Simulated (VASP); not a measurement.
# Si (P6/mmm) in VASP: notebook

Runs on Si. Level: PBEsol. Tasks: single point.

Program: VASP 6.6.1. These are calculated values, not measurements. Logs are shortened: lines on timing, memory, paths and dates and some standing lists are left out, and cuts for length are marked.

## 1. The cell of the first run

The structure is hexagonal, space group P6/mmm (No. 191). The conventional cell has a = 2.660 Å, b = 2.660 Å, c = 2.392 Å, α = 90.00°, β = 90.00°, γ = 120.00°. Around Si (site symmetry 6/mmm) lie 8 Si at 2.39 to 2.66 Å.

This isn't the form of Si at room conditions, which is diamond.

## 2. Single point, PBEsol (strain +0.015 along x and y, -0.030 along z, atoms carried along)

The input, INCAR:

```
  PREC = Accurate
  ENCUT = 520
  EDIFF = 1E-6
  ISMEAR = 0
  SIGMA = 0.15
  LREAL = F
  LASPH = T
  NELM = 80
  ALGO = Normal
  ISIF = 2
  LWAVE = F
  LCHARG = F
  GGA = PS
  NBANDS = 8
```

The input, KPOINTS:

```
Automatic mesh
0
Gamma
  21 21 20
```

The input, POSCAR:

```
Si
1.0
    2.6598509571      0.0000000000      0.0000000000
   -1.3299254786      2.3034984991      0.0000000000
    0.0000000000      0.0000000000      2.3923637583
Si
1
Direct
    0.0000000000      0.0000000000      0.0000000000
```

Potentials or basis: VASP PAW PBE potentials, release 64 (Si).

Launch:

```
$ cat potpaw_PBE.64/Si/POTCAR > POTCAR
$ mpirun -np 1 vasp_std > vasp.out
```

OUTCAR:

```text
PREC = Accurate
   ENCUT = 520
   EDIFF = 1E-6
   ISMEAR = 0
   LREAL = F
   LASPH = T
   NELM = 80
   ISIF = 2
   GGA = PS

 ion  position               nearest neighbor table
   1  0.000  0.000  0.000-

  LATTYP: Found a hexagonal cell.
 ALAT       =     2.6598509571
 C/A-ratio  =     0.8994352679

  Lattice vectors:

 A1 = (   2.6598509571,   0.0000000000,   0.0000000000)
 A2 = (  -1.3299254786,   2.3034984991,   0.0000000000)
 A3 = (   0.0000000000,   0.0000000000,   2.3923637583)

Analysis of symmetry for initial positions (statically):
=====================================================================
 Subroutine PRICEL returns:
 Original cell was already a primitive cell.

 Routine SETGRP: Setting up the symmetry group for a
 hexagonal supercell.

 Subroutine GETGRP returns: Found 24 space group operations
 (whereof 24 operations were pure point group operations)
 out of a pool of 24 trial point group operations.

The static configuration has the point symmetry D_6h.

Analysis of symmetry for dynamics (positions and initial velocities):
=====================================================================
 Subroutine PRICEL returns:
 Original cell was already a primitive cell.

 Routine SETGRP: Setting up the symmetry group for a
 hexagonal supercell.

 Subroutine GETGRP returns: Found 24 space group operations
 (whereof 24 operations were pure point group operations)
 out of a pool of 24 trial point group operations.

The dynamic configuration has the point symmetry D_6h.

 Subroutine INISYM returns: Found 24 space group operations
 (whereof 24 operations are pure point group operations),
 and found     1 'primitive' translations

----------------------------------------------------------------------------------------

                                     Primitive cell

  volume of cell :      14.6579

  direct lattice vectors                    reciprocal lattice vectors
     2.659850957  0.000000000  0.000000000     0.375960915  0.217061136  0.000000000
    -1.329925479  2.303498499  0.000000000     0.000000000  0.434122271  0.000000000
     0.000000000  0.000000000  2.392363758     0.000000000  0.000000000  0.417996635

  length of vectors
     2.659850957  2.659850957  2.392363758     0.434122271  0.434122271  0.417996635

  position of ions in fractional coordinates (direct lattice)
     0.000000000  0.000000000  0.000000000

[... 77 lines left out ...]
   EDIFFG = 0.1E-04   stopping-criterion for IOM
   NSW    =      0    number of steps for IOM
   IBRION =     -1    ionic relax: 0-MD 1-quasi-New 2-CG
   NFREE  =      0    steps in history (QN), initial steepest desc. (CG)
   ISIF   =      2    stress and relaxation
   ISYM   =      2    0-nonsym 1-usesym 2-fastsym
   POTIM  = 0.5000    time-step for ionic-motion
   TEBEG  =    0.0;   TEEND  =   0.0 temperature during run
   PSTRESS=    0.0 pullay stress
   NELECT =       4.0000    total number of electrons
   NUPDOWN=      -1.0000    fix difference up-down
   EMIN   =  10.00;   EMAX   =-10.00  energy-range for DOS
   EFERMI =   0.00;   METHOD = LEGACY
   ISMEAR =     0;   SIGMA  =   0.15  broadening in eV -4-tet -1-fermi 0-gaus
   EFERMI_NEDOS =   21; number of points for ismear=-14 and -15
   IALGO  =     38    algorithm
   IMIX   =      4    mixing-type and parameters
     AMIX     =   0.40;   BMIX     =  1.00
     AMIX_MAG =   1.60;   BMIX_MAG =  1.00
  volume/ion in A,a.u.               =      14.66        98.92
  Fermi-wavevector in a.u.,A,eV,Ry     =   1.061868  2.006640 15.341445  1.127564
  Thomas-Fermi vector in A             =   2.197299
   LORBIT       =      0    0 simple, 1 ext, 2 COOP (PROOUT), +10 PAW based schemes
   GGA     = PS    functional components
   LHFCALC =     F    Hartree Fock is set to
   AEXX    =    0.0000 exact exchange contribution
   IVDW    =     0    specifies the selected vdW correction
   LEPSILON=     F    determine dielectric tensor
   LRPA    =     F    only Hartree local field effects (RPA)
 non-spin polarized calculation
 Gauss-broadening in eV      SIGMA  =   0.15
  energy-cutoff  :      520.00
  volume of cell :       14.66
 maximum number of plane-waves:       411
 NGX is ok and might be reduce to    20
   NGX =  9   NGY =  9   NGZ =  9

 number of electron       4.0000000 magnetization

 Free energy of the ion-electron system (eV)
  ---------------------------------------------------
  ext. energy  EPLUGINS =         0.00000000
  ---------------------------------------------------
  free energy    TOTEN  =        -5.53878679 eV

  energy without entropy =       -5.53527893  energy(sigma->0) =       -5.53703286

 E-fermi :   9.6892     XC(G=0): -11.1349

 val. band max:        9.6726660075   @ k =   0.2857   0.0000   0.2500
 cond. band min:       9.7095643083   @ k =   0.0952   0.0952   0.2500
 fundamental gap:      0.0368983008
 Fermi energy:         9.6891895602

 k-point     1 :       0.0000    0.0000    0.0000
  band No.  band energies     occupation
      1      -4.4862      2.00000
      2      17.5599      0.00000
      3      19.1047      0.00000
      4      19.1571      0.00000
      5      19.1571      0.00000
      6      21.4428      0.00000
      7      21.4428      0.00000
      8      26.6886      0.00000
[... 243 lines left out ...]
 k-point    24 :       0.1905    0.0952    0.0000
  band No.  band energies     occupation
      1      -2.7688      2.00000
      2      10.7455      0.00000
      3      13.3465      0.00000
      4      19.6279      0.00000
      5      20.5210      0.00000
      6      22.9022      0.00000
      7      26.6608      0.00000
      8      31.8054      0.00000

 [... further k-points ...]

------------------------ aborting loop because EDIFF is reached ----------------------------------------

  FORCE on cell =-STRESS in cart. coord.  units (eV):
  Direction    XX          YY          ZZ          XY          YZ          ZX
  --------------------------------------------------------------------------------------
  -------------------------------------------------------------------------------------
  Total       -0.1775334     -0.1775334      0.8527698      0.0000000     -0.0000000      0.0000000
  in kB      -19.4052078    -19.4052078     93.2115941      0.0000000     -0.0000000      0.0000000
  external PRESSURE =      18.1337261 kB  Pullay stress =       0.0000000 kB

 VOLUME and BASIS-vectors are now :
 -----------------------------------------------------------------------------
  energy-cutoff  :      520.00
  volume of cell :       14.66
      direct lattice vectors                 reciprocal lattice vectors
     2.659850957  0.000000000  0.000000000     0.375960915  0.217061136  0.000000000
    -1.329925479  2.303498499  0.000000000     0.000000000  0.434122271  0.000000000
     0.000000000  0.000000000  2.392363758     0.000000000  0.000000000  0.417996635

 POSITION                                       TOTAL-FORCE (eV/Angst)
 -----------------------------------------------------------------------------------
      0.00000      0.00000      0.00000        -0.000000      0.000000      0.000000
 -----------------------------------------------------------------------------------
    total drift:                               -0.000000     -0.000000     -0.000000

  FREE ENERGIE OF THE ION-ELECTRON SYSTEM (eV)
  ---------------------------------------------------
  free  energy   TOTEN  =        -5.5387867927 eV

  energy  without entropy=       -5.5352789349  energy(sigma->0) =       -5.53703286
```

stdout:

```text
POSCAR found type information on POSCAR Si
 POSCAR found :  1 types and       1 ions
 scaLAPACK will be used
 -----------------------------------------------------------------------------
|                                                                             |
|                                                                             |
|     You enforced a specific xc type in the INCAR file but a different       |
|     I HOPE YOU KNOW WHAT YOU ARE DOING!                                     |
|                                                                             |
 -----------------------------------------------------------------------------

 LDA part: xc-table for (Slater+PW92), standard interpolation
 POSCAR, INCAR and KPOINTS ok, starting setup
 FFT: planning ... GRIDC
 FFT: planning ... GRID_SOFT
 FFT: planning ... GRID
 WAVECAR not read
 entering main loop
```

Wall time 18 s (1 thread of AMD EPYC 9R45 (Zen 5), shared host); peak memory 0.13 GiB.

Results:

- Free energy: -5.5388 eV
- Pressure: 1.8 GPa
- Band gap on the k mesh: none (metal or under the smearing width)

Caveat: the PAW data sets were made with another functional, which shifts forces and pressure a little.

## 3. Single point, PBEsol (strain +0.000 along x and y, +0.015 along z, atoms carried along)

The input, INCAR:

```
SYSTEM = Si
ALGO = Normal
EDIFF = 1E-6
ENCUT = 520
GGA = PS
ISIF = 2
ISMEAR = 0
LASPH = .True.
LCHARG = .False.
LREAL = .False.
LWAVE = .False.
NBANDS = 8
NELM = 100
PREC = Accurate
SIGMA = 0.15
```

The input, KPOINTS:

```
k-points
0
Gamma
  21 21 20
  0 0 0
```

The input, POSCAR:

```
Si
1.0
    2.6205428149      0.0000000000      0.0000000000
   -1.3102714075      2.2694566494      0.0000000000
    0.0000000000      0.0000000000      2.5033497058
Si
1
Direct
    0.0000000000      0.0000000000      0.0000000000
```

Potentials or basis: VASP PAW PBE potentials, release 64 (Si).

Launch:

```
$ cat potpaw_PBE.64/Si/POTCAR > POTCAR
$ mpirun -np 1 vasp_std > vasp.out
```

OUTCAR:

```text
SYSTEM = Si
   EDIFF = 1E-6
   ENCUT = 520
   GGA = PS
   ISIF = 2
   ISMEAR = 0
   LASPH = .True.
   LREAL = .False.
   NELM = 100
   PREC = Accurate

 ion  position               nearest neighbor table
   1  0.000  0.000  0.000-

  LATTYP: Found a hexagonal cell.
 ALAT       =     2.6205428149
 C/A-ratio  =     0.9552790710

  Lattice vectors:

 A1 = (   2.6205428149,   0.0000000000,   0.0000000000)
 A2 = (  -1.3102714075,   2.2694566494,   0.0000000000)
[... 437 lines left out ...]
  band No.  band energies     occupation
      1      -2.7904      2.00000
      2      11.1148      0.00000
      3      13.6816      0.00000
      4      18.3796      0.00000
      5      19.3846      0.00000
      6      22.8334      0.00000
      7      26.8663      0.00000
      8      30.3283      0.00000

 [... further k-points ...]
[... 5 lines left out ...]
  --------------------------------------------------------------------------------------
  -------------------------------------------------------------------------------------
  Total        0.0671262      0.0671262     -0.4200559     -0.0000000      0.0000000      0.0000000
  in kB        7.2238338      7.2238338    -45.2046431     -0.0000000      0.0000000      0.0000000
  external PRESSURE =     -10.2523251 kB  Pullay stress =       0.0000000 kB

 VOLUME and BASIS-vectors are now :
 -----------------------------------------------------------------------------
  energy-cutoff  :      520.00
  volume of cell :       14.89
      direct lattice vectors                 reciprocal lattice vectors
     2.620542815  0.000000000  0.000000000     0.381600329  0.220317053  0.000000000
    -1.310271407  2.269456649  0.000000000     0.000000000  0.440634105  0.000000000
     0.000000000  0.000000000  2.503349706     0.000000000  0.000000000  0.399464764

 POSITION                                       TOTAL-FORCE (eV/Angst)
 -----------------------------------------------------------------------------------
      0.00000      0.00000      0.00000         0.000000      0.000000      0.000000
 -----------------------------------------------------------------------------------
    total drift:                                0.000000      0.000000     -0.000000

  FREE ENERGIE OF THE ION-ELECTRON SYSTEM (eV)
  ---------------------------------------------------
  free  energy   TOTEN  =        -5.5478426738 eV

  energy  without entropy=       -5.5431277560  energy(sigma->0) =       -5.54548521
```

OSZICAR:

```text
N       E                     dE             d eps       ncg     rms          rms(c)
DAV:   1    -0.296421210734E+01   -0.29642E+01   -0.17815E+03  9136   0.375E+02
DAV:   2    -0.554730047335E+01   -0.25831E+01   -0.25014E+01 12480   0.302E+01
DAV:   3    -0.556285610131E+01   -0.15556E-01   -0.15533E-01  9624   0.243E+00
DAV:   4    -0.556287521213E+01   -0.19111E-04   -0.19110E-04 13840   0.926E-02
DAV:   5    -0.556287522112E+01   -0.89910E-08   -0.85012E-08  9632   0.101E-03    0.301E+00
DAV:   6    -0.555360722837E+01    0.92680E-02   -0.20403E-03  9800   0.199E-01    0.170E+00
DAV:   7    -0.554788397126E+01    0.57233E-02   -0.41701E-03  9336   0.293E-01    0.145E-01
DAV:   8    -0.554784294523E+01    0.41026E-04   -0.70027E-05 12216   0.493E-02    0.903E-03
DAV:   9    -0.554784267381E+01    0.27142E-06   -0.23043E-06 10696   0.118E-02
   1 F= -.55478427E+01 E0= -.55454852E+01  d E =-.471492E-02
```

stdout:

```text
POSCAR found type information on POSCAR Si
 POSCAR found :  1 types and       1 ions
 scaLAPACK will be used
 -----------------------------------------------------------------------------
|                                                                             |
|                                                                             |
|     You enforced a specific xc type in the INCAR file but a different       |
|     I HOPE YOU KNOW WHAT YOU ARE DOING!                                     |
|                                                                             |
 -----------------------------------------------------------------------------

 LDA part: xc-table for (Slater+PW92), standard interpolation
 POSCAR, INCAR and KPOINTS ok, starting setup
 FFT: planning ... GRIDC
 FFT: planning ... GRID_SOFT
 FFT: planning ... GRID
 WAVECAR not read
 entering main loop
```

Wall time 18 s (1 thread of AMD EPYC 9R45 (Zen 5), shared host); peak memory 0.13 GiB.

Results:

* Free energy: -5.5478 eV
* Pressure: -1.0 GPa
* Band gap on the k mesh: none (metal or under the smearing width)

Levels at points of the mesh, in eV from the Fermi level:
```tsv
k point	band 1	band 2	band 3	band 4	band 5	band 6
(0.00, 0.00, 0.00)	-14.02	7.35	7.43	10.48	10.48	12.36
(0.00, 0.00, 0.50)	-9.37	-7.17	13.86	13.86	14.95	14.95
```

Caveat: the PAW data sets were made with another functional, which shifts forces and pressure a little.

## 4. Single point, PBEsol (strain +0.000 along x and y, +0.030 along z, atoms carried along)

The input, INCAR:

```
ALGO = Normal
EDIFF = 1E-6
ENCUT = 520
GGA = PS
ISIF = 2
ISMEAR = 0
LASPH = T
LCHARG = T
LELF = T
LREAL = F
LVHAR = T
LWAVE = F
NBANDS = 8
NELM = 60
PREC = Accurate
SIGMA = 0.15
```

The input, KPOINTS:

```
k-points
0
Gamma
  21 21 20
```

POSCAR, as its differences from that of step 3:

```diff
@@ -4,3 +4,3 @@
    -1.3102714075      2.2694566494      0.0000000000
-    0.0000000000      0.0000000000      2.5033497058
+    0.0000000000      0.0000000000      2.5403450217
 Si
```

Launch:

```
$ cat potpaw_PBE.64/Si/POTCAR > POTCAR
$ mpirun -np 1 vasp_std > vasp.out
```

Wall time 19 s (1 thread of AMD EPYC 9R45 (Zen 5), shared host); peak memory 0.13 GiB.

Results (log left out):

```yaml
Free_energy: -5.5391 eV
Pressure: -2.6 GPa
Band_gap_on_the_k_mesh: none (metal or under the smearing width)
```

Stress tensor (GPa, compression positive):
```
 0.23  0.00  0.00
 0.00  0.23  0.00
 0.00  0.00 -8.14
```

Levels at points of the mesh, in eV from the Fermi level:
| k point | band 1 | band 2 | band 3 | band 4 | band 5 |
| --- | --- | --- | --- | --- | --- |
| (0.00, 0.00, 0.00) | -13.90 | 6.90 | 7.17 | 10.59 | 10.59 |
| (0.00, 0.00, 0.50) | -9.49 | -7.08 | 13.76 | 13.76 | 14.88 |

Caveat: the PAW data sets were made with another functional, which shifts forces and pressure a little.

(Part 1 of 2 ends here.)
